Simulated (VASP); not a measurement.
# Zr7Rh8 (a cell with a defect) in VASP: single point with PBEsol

Aim: the single point of Zr7Rh8 (a cell with a defect) with PBEsol.

All numbers are computed with VASP 6.6.1; they aren't measurements. Logs are shortened: lines on timing, memory, paths and dates and some standing lists are left out, and cuts for length are marked.

### Step 1. The cell of the first run

The cell holds a defect, 15 atoms: a = 6.555 Å, b = 6.555 Å, c = 6.555 Å, α = 90.00°, β = 90.00°, γ = 90.00°.

### Step 2. Single point, PBEsol

File INCAR:

```
SYSTEM = Zr7Rh8
ALGO = Normal
EDIFF = 1E-7
ENCUT = 520
GGA = PS
ISIF = 2
ISMEAR = 1
LASPH = .TRUE.
LCHARG = .TRUE.
LELF = .TRUE.
LREAL = Auto
LVHAR = .TRUE.
LWAVE = .FALSE.
NBANDS = 115
NELM = 100
PREC = Accurate
SIGMA = 0.15
```

File KPOINTS:

```
k-points
0
G
  2 2 2
  0 0 0
```

File POSCAR:

```
Zr7Rh8
1.0
    6.5552373000      0.0000000000      0.0000000000
    0.0000000000      6.5552373000      0.0000000000
    0.0000000000      0.0000000000      6.5552373000
Zr Rh
7 8
Direct
    0.2498178060      0.2499395407      0.2346270516
    0.2497729564      0.2499102512      0.7655796076
    0.2498411461      0.7499251019      0.2481479961
    0.2497918725      0.7499145759      0.7520908511
    0.7497923836      0.2499454902      0.2481420467
    0.7497743827      0.2499146751      0.7520958852
    0.7498389112      0.7499458486      0.5000935664
   -0.0053734134     -0.0052271182      0.0001250908
    0.0271178589      0.0272403563      0.5000368179
   -0.0053898888      0.5051139796      0.0001206669
    0.0271193844      0.4725476529      0.5001350599
    0.5050091779     -0.0053131562      0.0001263112
    0.4724236299      0.0272797142      0.5001541287
    0.5050453322      0.5051870510      0.0001279893
    0.4724274436      0.4725760271      0.5001576373
```

Potentials or basis: VASP PAW PBE potentials, release 64 (Zr_sv, Rh_pv).

Command:

```
$ cat potpaw_PBE.64/Zr_sv/POTCAR potpaw_PBE.64/Rh_pv/POTCAR > POTCAR
$ mpirun -np 1 vasp_std > vasp.out
```

OUTCAR:

```text
SYSTEM = Zr7Rh8
   EDIFF = 1E-7
   ENCUT = 520
   GGA = PS
   ISIF = 2
   ISMEAR = 1
   LASPH = .TRUE.
   LREAL = Auto
   NELM = 100
   PREC = Accurate

 ion  position               nearest neighbor table
   1  0.250  0.250  0.235-  15 2.70   9 2.70  13 2.70  11 2.70   8 2.82  10 2.82  12 2.82  14 2.82
                             2 3.07   5 3.28   3 3.28   3 3.28   5 3.28   2 3.48
   2  0.250  0.250  0.766-  13 2.70  11 2.70  15 2.70   9 2.70   8 2.82  10 2.82  12 2.82  14 2.82
                             1 3.07   4 3.28   6 3.28   6 3.28   4 3.28   1 3.48
   3  0.250  0.750  0.248-  12 2.83  14 2.83  10 2.83   8 2.83   9 2.86  13 2.86  15 2.86  11 2.86
                             4 3.25   1 3.28   1 3.28   4 3.30   7 3.67   7 3.67
   4  0.250  0.750  0.752-  10 2.83  14 2.83  12 2.83   8 2.83  15 2.86  13 2.86  11 2.86   9 2.86
                             3 3.25   2 3.28   2 3.28   3 3.30   7 3.67   7 3.67
   5  0.750  0.250  0.248-  14 2.83  10 2.83   8 2.83  12 2.83   9 2.86  11 2.86  15 2.86  13 2.86
                             6 3.25   1 3.28   1 3.28   6 3.30   7 3.67   7 3.67
   6  0.750  0.250  0.752-   8 2.83  12 2.83  14 2.83  10 2.83  13 2.86  11 2.86  15 2.86   9 2.86
                             5 3.25   2 3.28   2 3.28   5 3.30   7 3.67   7 3.67
   7  0.750  0.750  0.500-   9 2.57  11 2.57  13 2.57  15 2.57   4 3.67   6 3.67   3 3.67   3 3.67
                             5 3.67   5 3.67   6 3.67   4 3.67
   8  0.995  0.995  0.000-   2 2.82   1 2.82   6 2.83   5 2.83   4 2.83   3 2.83  12 3.21  10 3.21
                             9 3.29   9 3.29  10 3.35  12 3.35
   9  0.027  0.027  0.500-   7 2.57   1 2.70   2 2.70   3 2.86   5 2.86   4 2.86   6 2.86  13 2.92
                            11 2.92   8 3.29   8 3.29
  10  0.995  0.505  0.000-   1 2.82   2 2.82   5 2.83   4 2.83   6 2.83   3 2.83  14 3.21   8 3.21
                            11 3.29  11 3.29   8 3.35  14 3.35
  11  0.027  0.473  0.500-   7 2.57   2 2.70   1 2.70   5 2.86   6 2.86   4 2.86   3 2.86   9 2.92
                            15 2.92  10 3.29  10 3.29
  12  0.505  0.995  0.000-   1 2.82   2 2.82   3 2.83   6 2.83   4 2.83   5 2.83  14 3.21   8 3.21
                            13 3.29  13 3.29   8 3.35  14 3.35
  13  0.472  0.027  0.500-   7 2.57   2 2.70   1 2.70   6 2.86   4 2.86   3 2.86   5 2.86  15 2.92
                             9 2.92  12 3.29  12 3.29
  14  0.505  0.505  0.000-   1 2.82   2 2.82   3 2.83   5 2.83   4 2.83   6 2.83  12 3.21  10 3.21
                            15 3.29  15 3.29  10 3.35  12 3.35
  15  0.472  0.473  0.500-   7 2.57   2 2.70   1 2.70   4 2.86   6 2.86   3 2.86   5 2.86  13 2.92
                            11 2.92  14 3.29  14 3.29

  LATTYP: Found a simple cubic cell.
 ALAT       =     6.5552373000

  Lattice vectors:

 A1 = (   6.5552373000,   0.0000000000,   0.0000000000)
 A2 = (   0.0000000000,   6.5552373000,   0.0000000000)
 A3 = (   0.0000000000,   0.0000000000,   6.5552373000)

Analysis of symmetry for initial positions (statically):
=====================================================================
 Subroutine PRICEL returns:
 Original cell was already a primitive cell.

 Routine SETGRP: Setting up the symmetry group for a
 simple cubic supercell.

 Subroutine GETGRP returns: Found  1 space group operations
 (whereof  1 operations were pure point group operations)
 out of a pool of 48 trial point group operations.

The static configuration has the point symmetry C_1 .

Analysis of symmetry for dynamics (positions and initial velocities):
=====================================================================
 Subroutine PRICEL returns:
 Original cell was already a primitive cell.

 Routine SETGRP: Setting up the symmetry group for a
 simple cubic supercell.

 Subroutine GETGRP returns: Found  1 space group operations
 (whereof  1 operations were pure point group operations)
 out of a pool of 48 trial point group operations.

The dynamic configuration has the point symmetry C_1 .

 Subroutine INISYM returns: Found  1 space group operations
 (whereof  1 operations are pure point group operations),
 and found     1 'primitive' translations

----------------------------------------------------------------------------------------

                                     Primitive cell

  volume of cell :     281.6860

  direct lattice vectors                    reciprocal lattice vectors
     6.555237300  0.000000000  0.000000000     0.152549779  0.000000000  0.000000000
     0.000000000  6.555237300  0.000000000     0.000000000  0.152549779  0.000000000
     0.000000000  0.000000000  6.555237300     0.000000000  0.000000000  0.152549779
[... 62 lines left out ...]

 Found      8 irreducible k-points:

 Following reciprocal coordinates:
            Coordinates               Weight
  0.000000  0.000000  0.000000      1.000000
  0.500000  0.000000  0.000000      1.000000
  0.000000  0.500000  0.000000      1.000000
  0.000000  0.000000  0.500000      1.000000
  0.500000  0.500000  0.000000      1.000000
  0.000000  0.500000  0.500000      1.000000
  0.500000  0.000000  0.500000      1.000000
  0.500000  0.500000  0.500000      1.000000
   k-points           NKPTS =      8   k-points in BZ     NKDIM =      8   number of bands    NBANDS=    115
   number of dos      NEDOS =    301   number of ions     NIONS =     15
   total plane-waves  NPLWV = 125000
   dimension x,y,z NGX =    50 NGY =   50 NGZ =   50
   dimension x,y,z NGXF=   100 NGYF=  100 NGZF=  100
   ions per type =               7   8
   NGX,Y,Z   is equivalent  to a cutoff of  12.68, 12.68, 12.68 a.u.
   NGXF,Y,Z  is equivalent  to a cutoff of  25.36, 25.36, 25.36 a.u.
 SYSTEM =  Zr7Rh8
   PREC   = accura    normal or accurate (medium, high low for compatibility)
   ISTART =      0    job   : 0-new  1-cont  2-samecut
   ICHARG =      2    charge: 1-file 2-atom 10-const
   ISPIN  =      1    spin polarized calculation?
   LNONCOLLINEAR =      F non collinear calculations
   LSORBIT =      F    spin-orbit coupling
   LASPH  =      T    aspherical Exc in radial PAW
   ENCUT  =  520.0 eV  38.22 Ry    6.18 a.u.  12.19 12.19 12.19*2*pi/ulx,y,z
   NELM   =    100;   NELMIN=  2; NELMDL= -5     # of ELM steps
   EDIFF  = 0.1E-06   stopping-criterion for ELM
   LREAL  =      T    real-space projection
   EDIFFG = 0.1E-05   stopping-criterion for IOM
   NSW    =      0    number of steps for IOM
   IBRION =     -1    ionic relax: 0-MD 1-quasi-New 2-CG
   NFREE  =      0    steps in history (QN), initial steepest desc. (CG)
   ISIF   =      2    stress and relaxation
   ISYM   =      2    0-nonsym 1-usesym 2-fastsym
   POTIM  = 0.5000    time-step for ionic-motion
   TEBEG  =    0.0;   TEEND  =   0.0 temperature during run
   PSTRESS=    0.0 pullay stress
   NELECT =     204.0000    total number of electrons
   NUPDOWN=      -1.0000    fix difference up-down
   EMIN   =  10.00;   EMAX   =-10.00  energy-range for DOS
   EFERMI =   0.00;   METHOD = LEGACY
   ISMEAR =     1;   SIGMA  =   0.15  broadening in eV -4-tet -1-fermi 0-gaus
   EFERMI_NEDOS =   21; number of points for ismear=-14 and -15
   IALGO  =     38    algorithm
   IMIX   =      4    mixing-type and parameters
     AMIX     =   0.40;   BMIX     =  1.00
     AMIX_MAG =   1.60;   BMIX_MAG =  1.00
  volume/ion in A,a.u.               =      18.78       126.73
  Fermi-wavevector in a.u.,A,eV,Ry     =   1.470155  2.778190 29.407031  2.161356
  Thomas-Fermi vector in A             =   2.585446
   LORBIT       =      0    0 simple, 1 ext, 2 COOP (PROOUT), +10 PAW based schemes
   GGA     = PS    functional components
   LHFCALC =     F    Hartree Fock is set to
   AEXX    =    0.0000 exact exchange contribution
   IVDW    =     0    specifies the selected vdW correction
   LEPSILON=     F    determine dielectric tensor
   LRPA    =     F    only Hartree local field effects (RPA)
 non-spin polarized calculation
 Methfessel and Paxton  Order N= 1 SIGMA  =   0.15
  energy-cutoff  :      520.00
  volume of cell :      281.69
 maximum number of plane-waves:      7660
 NGX is ok and might be reduce to    50
   NGX = 25   NGY = 25   NGZ = 25

 number of electron     204.0000010 magnetization

 Free energy of the ion-electron system (eV)
  ---------------------------------------------------
  ext. energy  EPLUGINS =         0.00000000
  ---------------------------------------------------
  free energy    TOTEN  =      -136.13202864 eV

  energy without entropy =     -136.12173394  energy(sigma->0) =     -136.12859707

 E-fermi :   9.4238     XC(G=0): -12.1766

 val. band max:        9.4194236819   @ k =   0.0000   0.5000   0.5000
 cond. band min:       9.4514342242   @ k =   0.5000   0.0000   0.5000
 fundamental gap:      0.0320105423
 Fermi energy:         9.4238302044

 k-point     1 :       0.0000    0.0000    0.0000
  band No.  band energies     occupation
      1     -39.9230      2.00000
      2     -39.4900      2.00000
      3     -39.4763      2.00000
      4     -39.4493      2.00000
      5     -39.4378      2.00000
      6     -39.1743      2.00000
[... 925 lines left out ...]
    113      11.3442     -0.00000
    114      11.3689     -0.00000
 [bands above 114 left out]

------------------------ aborting loop because EDIFF is reached ----------------------------------------

  FORCE on cell =-STRESS in cart. coord.  units (eV):
  Direction    XX          YY          ZZ          XY          YZ          ZX
  --------------------------------------------------------------------------------------
  -------------------------------------------------------------------------------------
  Total       -9.1727407     -9.1732942    -11.0398961     -0.0000456      0.0000621     -0.0008820
  in kB      -52.1728361    -52.1759842    -62.7928674     -0.0002593      0.0003534     -0.0050167
  external PRESSURE =     -55.7138959 kB  Pullay stress =       0.0000000 kB

 VOLUME and BASIS-vectors are now :
 -----------------------------------------------------------------------------
  energy-cutoff  :      520.00
  volume of cell :      281.69
      direct lattice vectors                 reciprocal lattice vectors
     6.555237300  0.000000000  0.000000000     0.152549779  0.000000000  0.000000000
     0.000000000  6.555237300  0.000000000     0.000000000  0.152549779  0.000000000
     0.000000000  0.000000000  6.555237300     0.000000000  0.000000000  0.152549779

 POSITION                                       TOTAL-FORCE (eV/Angst)
 -----------------------------------------------------------------------------------
      1.63762      1.63841      1.53804         0.000247     -0.000056      0.002102
      1.63732      1.63822      5.01856         0.000565     -0.000028     -0.000628
      1.63777      4.91594      1.62667        -0.000224      0.000006      0.049748
      1.63744      4.91587      4.93013         0.000194      0.000277     -0.050039
      4.91507      1.63845      1.62663         0.000153      0.000212      0.050128
      4.91495      1.63825      4.93017         0.000492      0.000169     -0.050511
      4.91537      4.91607      3.27823        -0.002497     -0.001367     -0.000739
      6.52001      6.52097      0.00082        -0.028523     -0.028192      0.000656
      0.17776      0.17857      3.27786        -0.000800     -0.001032      0.000318
      6.51991      3.31114      0.00079        -0.028027      0.027580      0.000412
      0.17777      3.09766      3.27850        -0.001621      0.002771     -0.000059
      3.31045      6.52041      0.00083         0.027008     -0.027683     -0.000138
      3.09685      0.17883      3.27863         0.003174     -0.002293     -0.000078
      3.31069      3.31162      0.00084         0.026963      0.026983     -0.000601
      3.09687      3.09785      3.27865         0.002897      0.002653     -0.000572
 -----------------------------------------------------------------------------------
    total drift:                               -0.000048     -0.000559     -0.002577

  FREE ENERGIE OF THE ION-ELECTRON SYSTEM (eV)
  ---------------------------------------------------
  free  energy   TOTEN  =      -136.1320286419 eV

  energy  without entropy=     -136.1217339403  energy(sigma->0) =     -136.12859707
```

It took 7.5 min on 1 thread of Intel Xeon 6975P-C (Granite Rapids), shared host; peak memory 0.44 GiB.

What came out:

- Free energy: -136.1320 eV
- Pressure: -5.6 GPa
- Largest force: 0.051 eV/Å
- Band gap on the k mesh: zero (bands 102 and 103 overlap by 0.87 eV)

Forces in eV/Å, atoms in the order of the input:
```
Zr   0.000  0.000  0.002
Zr   0.001  0.000 -0.001
Zr   0.000  0.000  0.050
Zr   0.000  0.000 -0.050
Zr   0.000  0.000  0.050
Zr   0.000  0.000 -0.051
Zr  -0.002 -0.001 -0.001
Rh  -0.029 -0.028  0.001
Rh  -0.001 -0.001  0.000
Rh  -0.028  0.028  0.000
Rh  -0.002  0.003  0.000
Rh   0.027 -0.028  0.000
Rh   0.003 -0.002  0.000
Rh   0.027  0.027 -0.001
Rh   0.003  0.003 -0.001
```

Levels at points of the mesh, in eV from the Fermi level:
```csv
k point,band 98,band 99,band 100,band 101,band 102,band 103,band 104,band 105,band 106,band 107
"(0.00, 0.00, 0.00)",-0.48,-0.44,-0.38,-0.03,0.13,0.29,0.29,0.38,0.38,0.43
"(0.50, 0.00, 0.00)",-0.53,-0.46,-0.19,-0.17,-0.14,-0.04,0.06,0.07,0.58,0.65
"(0.00, 0.50, 0.00)",-0.53,-0.46,-0.19,-0.17,-0.14,-0.04,0.06,0.07,0.58,0.65
"(0.00, 0.00, 0.50)",-0.47,-0.35,-0.35,-0.18,-0.12,-0.12,0.25,0.43,0.43,0.48
"(0.50, 0.50, 0.00)",-0.90,-0.26,-0.16,-0.12,-0.12,0.03,0.14,0.34,0.71,1.01
"(0.00, 0.50, 0.50)",-0.74,-0.66,-0.59,-0.24,0.00,0.03,0.19,0.71,0.95,0.97
"(0.50, 0.00, 0.50)",-0.74,-0.66,-0.59,-0.24,0.00,0.03,0.19,0.71,0.95,0.97
"(0.50, 0.50, 0.50)",-1.56,-1.52,-1.52,0.24,0.75,0.91,0.91,0.97,0.97,1.30
```

Caveat: the k points lie up to 0.48 Å⁻¹ apart, too coarse for converged energies and pressures of a metal; the PAW data sets were made with another functional, which shifts forces and pressure a little.

The gap in the log of VASP goes by the Fermi energy; the results here count the filled bands.